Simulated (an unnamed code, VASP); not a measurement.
## Ta3N5: VASP beside the unnamed code

Wanted: the spread between two codes on one cell, functional and k mesh. The cell is taken from a series of runs on this material, whose earlier steps may have relaxed, scaled, displaced or heated it; both programs get it as it stands.

Method: plane waves, with VASP 6.6.1 beside it; PBEsol, in the unnamed code.

### Step 1. The starting structure

Symmetry: Cmcm, No. 63, orthorhombic system. Conventional cell: a = 3.886 Å, b = 10.212 Å, c = 10.262 Å, α = 90.00°, β = 90.00°, γ = 90.00°. Nearest to Ta lie 6 N at 1.96 to 2.24 Å. Nearest to Ta lie 6 N at 2.04 to 2.14 Å. Nearest to N lie 4 Ta at 2.03 to 2.24 Å. N has 3 Ta at 1.96 to 2.04 Å nearest. N has 4 Ta at 2.06 to 2.22 Å nearest. Farther neighbours and most contacts between anions are not listed.

Structure file:

```xyz
16
Lattice="1.9431 -5.1059 0.0000 1.9431 5.1059 0.0000 0.0000 0.0000 10.2624" Properties=species:S:1:pos:R:3 pbc="T T T"
Ta    1.9431   -3.7319    4.5251
Ta    1.9431    3.7319    9.6563
Ta    1.9431    3.7319    5.7373
Ta    1.9431   -3.7319    0.6061
Ta    1.9431    3.0932    2.5656
Ta    1.9431   -3.0932    7.6968
N     1.9431   -1.9543    9.5052
N     1.9431    1.9543    4.3740
N     1.9431    1.9543    0.7572
N     1.9431   -1.9543    5.8884
N     1.9431   -4.6258    9.0361
N     1.9431    4.6258    3.9049
N     1.9431    4.6258    1.2263
N     1.9431   -4.6258    6.3575
N     1.9431   -2.6879    2.5656
N     1.9431    2.6879    7.6968
```

### Step 2. The unnamed code: dielectric response, PBEsol

The unnamed code runs on its PAW soft_1 files.

The response to a field tests empty states and converges slowly with the mesh.

input.yaml reads:

```yaml
crystal:
  lattice:
    - [1.9431, -5.1059, 0.0]
    - [1.9431, 5.1059, 0.0]
    - [0.0, 0.0, 10.2624]
  atoms:
    - { symbol: Ta, position: [0.86545, 0.13455, 0.44094] }
    - { symbol: Ta, position: [0.13455, 0.86545, 0.94094] }
    - { symbol: Ta, position: [0.13455, 0.86545, 0.55906] }
    - { symbol: Ta, position: [0.86545, 0.13455, 0.05906] }
    - { symbol: Ta, position: [0.1971, 0.8029, 0.25] }
    - { symbol: Ta, position: [0.8029, 0.1971, 0.75] }
    - { symbol: "N", position: [0.69138, 0.30862, 0.92622] }
    - { symbol: "N", position: [0.30862, 0.69138, 0.42622] }
    - { symbol: "N", position: [0.30862, 0.69138, 0.07378] }
    - { symbol: "N", position: [0.69138, 0.30862, 0.57378] }
    - { symbol: "N", position: [0.95299, 0.04701, 0.88051] }
    - { symbol: "N", position: [0.04701, 0.95299, 0.38051] }
    - { symbol: "N", position: [0.04701, 0.95299, 0.11949] }
    - { symbol: "N", position: [0.95299, 0.04701, 0.61949] }
    - { symbol: "N", position: [0.76322, 0.23678, 0.25] }
    - { symbol: "N", position: [0.23678, 0.76322, 0.75] }
kpoints:
  mp_grid: { grid: [3, 3, 2] }
scf:
  occupations: { method: fixed }
hamiltonian:
  xc: pbesol
  pseudopotentials: { kind: paw, paw: { folder: soft_1 }, xc_functional: pbe }
dielectric:
  field_mesh: kpoints
```

Run with:

```sh
$ dft run input.yaml --threads 8 --pin off --max-ram 24576MiB --backend cpu --events-out ev --progress --plain --runs-dir out
```

Numbers of over 12 decimals in the logs are rounded to 6 here.

Output:

```text
Engine: dft, x86_64-unknown-linux-gnu
Pseudopotentials: kind: paw
Pseudopotential: Ta, paw, valence charge 13, recommended cutoff 420 eV (normal), soft_1/Ta.paw
Pseudopotential: N, paw, valence charge 5, recommended cutoff 420 eV (normal), soft_1/N.paw
Functional definition: PBEsol
  exchange = pbesol_x
  correlation = pbesol_c
Crystal: 16 atoms, lattice volume = 203.632 Å³
Basis set: ecut = 420 eV, 3985 PW (Γ), exchange–correlation on 80×80×144 points (8 copies of the dense FFT grid, shifted against one another)
Bands: 80, of which v1, the nominal top of the filled ones, is band 64 counted from 1 (63 counted from 0)
Symmetry: 8 space group operations
k-points: 10 of 18 (irreducible under 1 space group operation, time reversal used)
Non-local potential: Ta, projectors of the file, l = 0: 3, l = 1: 2, l = 2: 2, l = 3: 1
Non-local potential: N, projectors of the file, l = 0: 2, l = 1: 2, l = 2: 1
PAW form: soft (Blöchl's): semilocal exchange-correlation on the pseudo side does not see the compensation charge
PAW frozen core: Ta, regenerated for the run's functional, and the local potential with it (the file was generated under x = pbe(κ = 0.804, μ = 0.219515), c = pbe(β = 0.066725))
PAW frozen core: N, regenerated for the run's functional, and the local potential with it (the file was generated under x = pbe(κ = 0.804, μ = 0.219515), c = pbe(β = 0.066725))
PAW one-centre angular grid: Ta, 590 points (default); XC on 64 Gauss nodes
PAW one-centre angular grid: N, 110 points (default); XC on 64 Gauss nodes
Initial density: superposition of atomic densities (chi_scale 0.1, normalization cell, long waves kept (reshape's long-wave potential 0.01 eV rms))
Initial wavefunctions: pseudopotential atomic-orbital guess
Functional: x = pbesol(κ = 0.804, μ = 0.123457), c = pbesol(β = 0.046)
SCF iter   1: F=—  HF=-62654.516274 eV  |F-HF|=—  |Δ(HF+E_count)|=         —  Δρ=1.08e-1  dr2=2.70e1  ethr=3.10e-3  ⟨swp⟩=4.5  Hψ=2746  notcnv=0  defer=138
preconditioner: auto → Resta (q_TF=auto, 2.525 Å⁻¹)  ε∞=6.2  [insulator: Δε(μ)=2.678 eV  Ē_g=10.209 eV  n_scr=56 (ndim 8)  ℏωp=23.3 eV  f_vac=0.013  ε∞_Penn≈6.2]
SCF iter   2: F=—  HF=-62648.231553 eV  |F-HF|=—  |Δ(HF+E_count)|=    6.28e0  Δρ=4.35e-2  dr2=2.40e0  ethr=3.10e-3  ⟨swp⟩=2.6  Hψ=1396  notcnv=0  defer=129
SCF iter   3: F=—  HF=-62647.822838 eV  |F-HF|=—  |Δ(HF+E_count)|=   4.09e-1  Δρ=2.27e-2  dr2=8.76e-1  ethr=1.87e-3  ⟨swp⟩=2.0  Hψ=880  notcnv=0  defer=140
SCF iter   4: F=—  HF=-62647.633201 eV  |F-HF|=—  |Δ(HF+E_count)|=   1.90e-1  Δρ=5.44e-3  dr2=8.60e-2  ethr=6.84e-4  ⟨swp⟩=2.0  Hψ=1067  notcnv=0  defer=140
SCF iter   5: F=—  HF=-62647.627230 eV  |F-HF|=—  |Δ(HF+E_count)|=   5.97e-3  Δρ=2.56e-3  dr2=1.60e-2  ethr=6.72e-5  ⟨swp⟩=2.0  Hψ=1152  notcnv=0  defer=140
SCF iter   6: F=—  HF=-62647.632308 eV  |F-HF|=—  |Δ(HF+E_count)|=   5.08e-3  Δρ=6.90e-4  dr2=2.04e-3  ethr=1.25e-5  ⟨swp⟩=2.0  Hψ=1088  notcnv=0  defer=140
SCF iter   7: F=—  HF=-62647.633460 eV  |F-HF|=—  |Δ(HF+E_count)|=   1.15e-3  Δρ=2.95e-4  dr2=2.16e-4  ethr=1.59e-6  ⟨swp⟩=2.0  Hψ=1067  notcnv=0  defer=140
SCF iter   8: F=—  HF=-62647.633704 eV  |F-HF|=—  |Δ(HF+E_count)|=   2.44e-4  Δρ=1.95e-4  dr2=9.52e-5  ethr=1.68e-7  ⟨swp⟩=2.0  Hψ=1107  notcnv=0  defer=98
SCF iter   9: F=—  HF=-62647.633745 eV  |F-HF|=—  |Δ(HF+E_count)|=   4.06e-5  Δρ=6.93e-5  dr2=1.12e-5  ethr=7.44e-8  ⟨swp⟩=2.0  Hψ=1107  notcnv=0  defer=93
SCF iter  10: F=—  HF=-62647.633656 eV  |F-HF|=—  |Δ(HF+E_count)|=   8.87e-5  Δρ=1.81e-5  dr2=8.01e-7  ethr=8.78e-9  ⟨swp⟩=2.0  Hψ=1092  notcnv=0  defer=93
SCF iter  11: F=—  HF=-62647.633658 eV  |F-HF|=—  |Δ(HF+E_count)|=   1.44e-6  Δρ=9.99e-6  dr2=2.31e-7  ethr=6.26e-10  ⟨swp⟩=2.0  Hψ=1093  notcnv=0  defer=93
SCF iter  12: F=—  HF=-62647.633658 eV  |F-HF|=—  |Δ(HF+E_count)|=   6.97e-8  Δρ=4.16e-6  dr2=4.45e-8  ethr=1.80e-10  ⟨swp⟩=2.0  Hψ=1107  notcnv=0  defer=93
SCF iter  13: F=—  HF=-62647.633658 eV  |F-HF|=—  |Δ(HF+E_count)|=   4.80e-9  Δρ=9.13e-7  dr2=2.70e-9  ethr=3.47e-11  ⟨swp⟩=2.0  Hψ=1040  notcnv=0  defer=93
SCF iter  14: F=—  HF=-62647.633658 eV  |F-HF|=—  |Δ(HF+E_count)|=   1.42e-9  Δρ=3.09e-7  dr2=2.71e-10  ethr=2.11e-12  ⟨swp⟩=2.0  Hψ=1107  notcnv=0  defer=93
SCF iter  15: F=-62647.633658 eV  HF=-62647.633658 eV  |F-HF|=4.37e-11  |Δ(HF+E_count)|=  5.09e-11  Δρ=1.95e-7  dr2=9.41e-11  ethr=1.00e-12  ⟨swp⟩=11.7  Hψ=2984  notcnv=0
SCF 1 converged in 15 iterations: F = -62647.633658 eV  dr2 = 9.41e-11
  greatest PAW one-centre occupation: 0.999 electrons in one spin orbital (limit 2), on the Ta atom at site 5 (counted from 0), in its partial waves of l = 0
NSCF: frozen V_eff on 8 k-points
DFPT response loops at Γ: preconditioner auto → Resta (q_TF=auto, 2.525 Å⁻¹)  ε∞=6.9 (no band partly filled); β = 1.00, the filter's whole step (`scf.mixing.beta` (0.50) is not read by the response loops at its default; to damp them type it under 1.00, their step now; it binds the ground state too); Broyden in place of MSR1
WARN: field response: the 3×3×2 k-mesh looks too coarse for the field response at k = (0.3333, -0.3333, 0.0000), direct gap 1.414 eV: take ε∞, Z* and everything formed from them as unconverged in the mesh. The response there varies over an interband length of 1.45 Å as this mesh's differences read it, which a coarse mesh reads short; the mesh's real-space period, 11.7 Å, is under 14 times that, 20.3 Å: field_mesh: auto, beside no phonons.dynamical_quadrupoles, solves it inside a basis that this mesh spans and, under method: fd, where it gets none, on a denser mesh; else type a denser kpoints.mp_grid, and compare
SCF converged after 15 iterations
Free energy (F): -62647.633658 eV
Harris-Foulkes:  -62647.633658 eV  (|F-HF|=4.37e-11)
Internal energy: -62647.633658 eV  (E = F + TS)
E sigma→0 (E₀):  -62647.633658 eV
Fermi energy:    11.724234 eV
--- Per-component energies (eV) ---
  E_band       = -1016.528201
  E_kinetic    = 3616.247519
  E_local      = -7342.007883  (includes V_loc(G=0)·N_el)
  E_nonlocal   = 307.375893
  E_hartree    = 2687.612966
  E_xc         = -2494.126845
  E_vxc        = -2140.151125  (∫ρ·V_xc dr)
  E_paw        = -50320.869420  (= ΣΔE_a)
  E_vpaw       = -833.227858  (= ΣTr[D̂ρ^β])
  E_aug_tail   = 0.009385  (compensation charges beyond the density's cutoff)
  E_ewald      = -9103.438537
  E_core_change = 1.563265  (= ΣΔE_core)
  E_smearing   = -0.000000  (= −TS)
  E_closure    = 0.000000  (closes the sum)
  Σ components = -62647.633658   (vs F -62647.633658, Δ=0.00e0)
--- Band table (eV; the first three rows and the last of 10) ---
  k-point 0: bands = [... 60 lower, 10.9177, 11.2331, 11.4654, 11.7242, 13.1594, 13.4795, 13.8649, 14.1824, ... 12 higher]
  k-point 1: bands = [... 60 lower, 11.0264, 11.0264, 11.1974, 11.1974, 13.3503, 13.3503, 14.2415, 14.2415, ... 12 higher]
  k-point 2: bands = [... 60 lower, 10.8298, 10.9636, 11.0912, 11.5077, 13.5806, 13.9277, 14.4572, 14.6396, ... 12 higher]
  k-point 9: bands = [... 60 lower, 10.7141, 10.7141, 11.1076, 11.1076, 13.3466, 13.3466, 14.4814, 14.4814, ... 12 higher]
--- Dielectric response (ions clamped): 3 representative field directions + reference, on 10 of 18 k-points (Σ response iterations 33) ---
  k mesh reduced under 1 symmetry operation, with k and −k counted as one. Each operation leaves every solved perturbation unchanged. A smaller set is not considered because the run solves the response to a homogeneous field
  ε∞ (high-frequency dielectric tensor):
        9.114384     0.000000    -0.000000
        0.000000    10.248956     0.000000
        0.000000     0.000000    10.384913
  Born effective charges Z* (e; rows j = field, columns β = displacement):
    site 0:
         7.24641    0.00000    0.00000
         0.00000    7.83804   -0.76333
        -0.00000   -0.60148    6.00447
    site 1:
         7.24641   -0.00000   -0.00000
         0.00000    7.83804    0.76333
        -0.00000    0.60148    6.00447
    site 2:
         7.24641    0.00000    0.00000
        -0.00000    7.83804   -0.76333
         0.00000   -0.60148    6.00447
    site 3:
         7.24641    0.00000   -0.00000
        -0.00000    7.83804    0.76333
         0.00000    0.60148    6.00447
    site 4:
         7.06164   -0.00000    0.00000
        -0.00000    6.70392   -0.00000
        -0.00000    0.00000    9.03743
    site 5:
         7.06164    0.00000    0.00000
        -0.00000    6.70392   -0.00000
         0.00000    0.00000    9.03743
    site 6:
        -6.54470   -0.00000   -0.00000
         0.00000   -3.50817   -0.35570
         0.00000   -0.09760   -3.40495
    site 7:
[...]
site 8:
[...]
site 9:
[...]
site 10:
[...]
site 11:
[...]
site 12:
[...]
site 13:
[...]
0.00000   -6.32780   -0.69710
        -0.00000   -1.52612   -4.95403
    site 14:
        -6.30832   -0.00000    0.00000
        -0.00000   -2.70806   -0.00000
        -0.00000    0.00000   -4.32840
    site 15:
        -6.30832    0.00000    0.00000
         0.00000   -2.70806   -0.00000
         0.00000    0.00000   -4.32840
  Z* charge neutrality: 4.935e-5 e pre-enforcement
  k-mesh period / interband length: 11.7 Å / 1.45 Å = 8.04 at k = (0.3333, -0.3333, 0.0000), direct gap 1.414 eV — UNDER 14: by this measure the k-mesh is too coarse for the response
```

The job ended after 26 s (8 threads of Intel Xeon 6975P-C (Granite Rapids), shared host; peak memory 1.5 GiB).

The column dr2 measures how far the density is from self-consistency, as an energy; F and HF (Harris–Foulkes) agree once it is small.

[end of part 1 of 3]

[Lines on the potential files, build, host, timing and source positions are cut from VASP's logs without a mark.]

[Logs are printed without paths, hosts, clocks, repeated set-up lines and the standing remarks that a program may print on its own settings, such as how far it seeks lower states.]

[Hosts, paths, dates, database ids (printed as entryN), source tags and the programs' standing remarks are cut or masked in the printed files.]

[VASP runs that did not converge can be left out without a line of their own.]
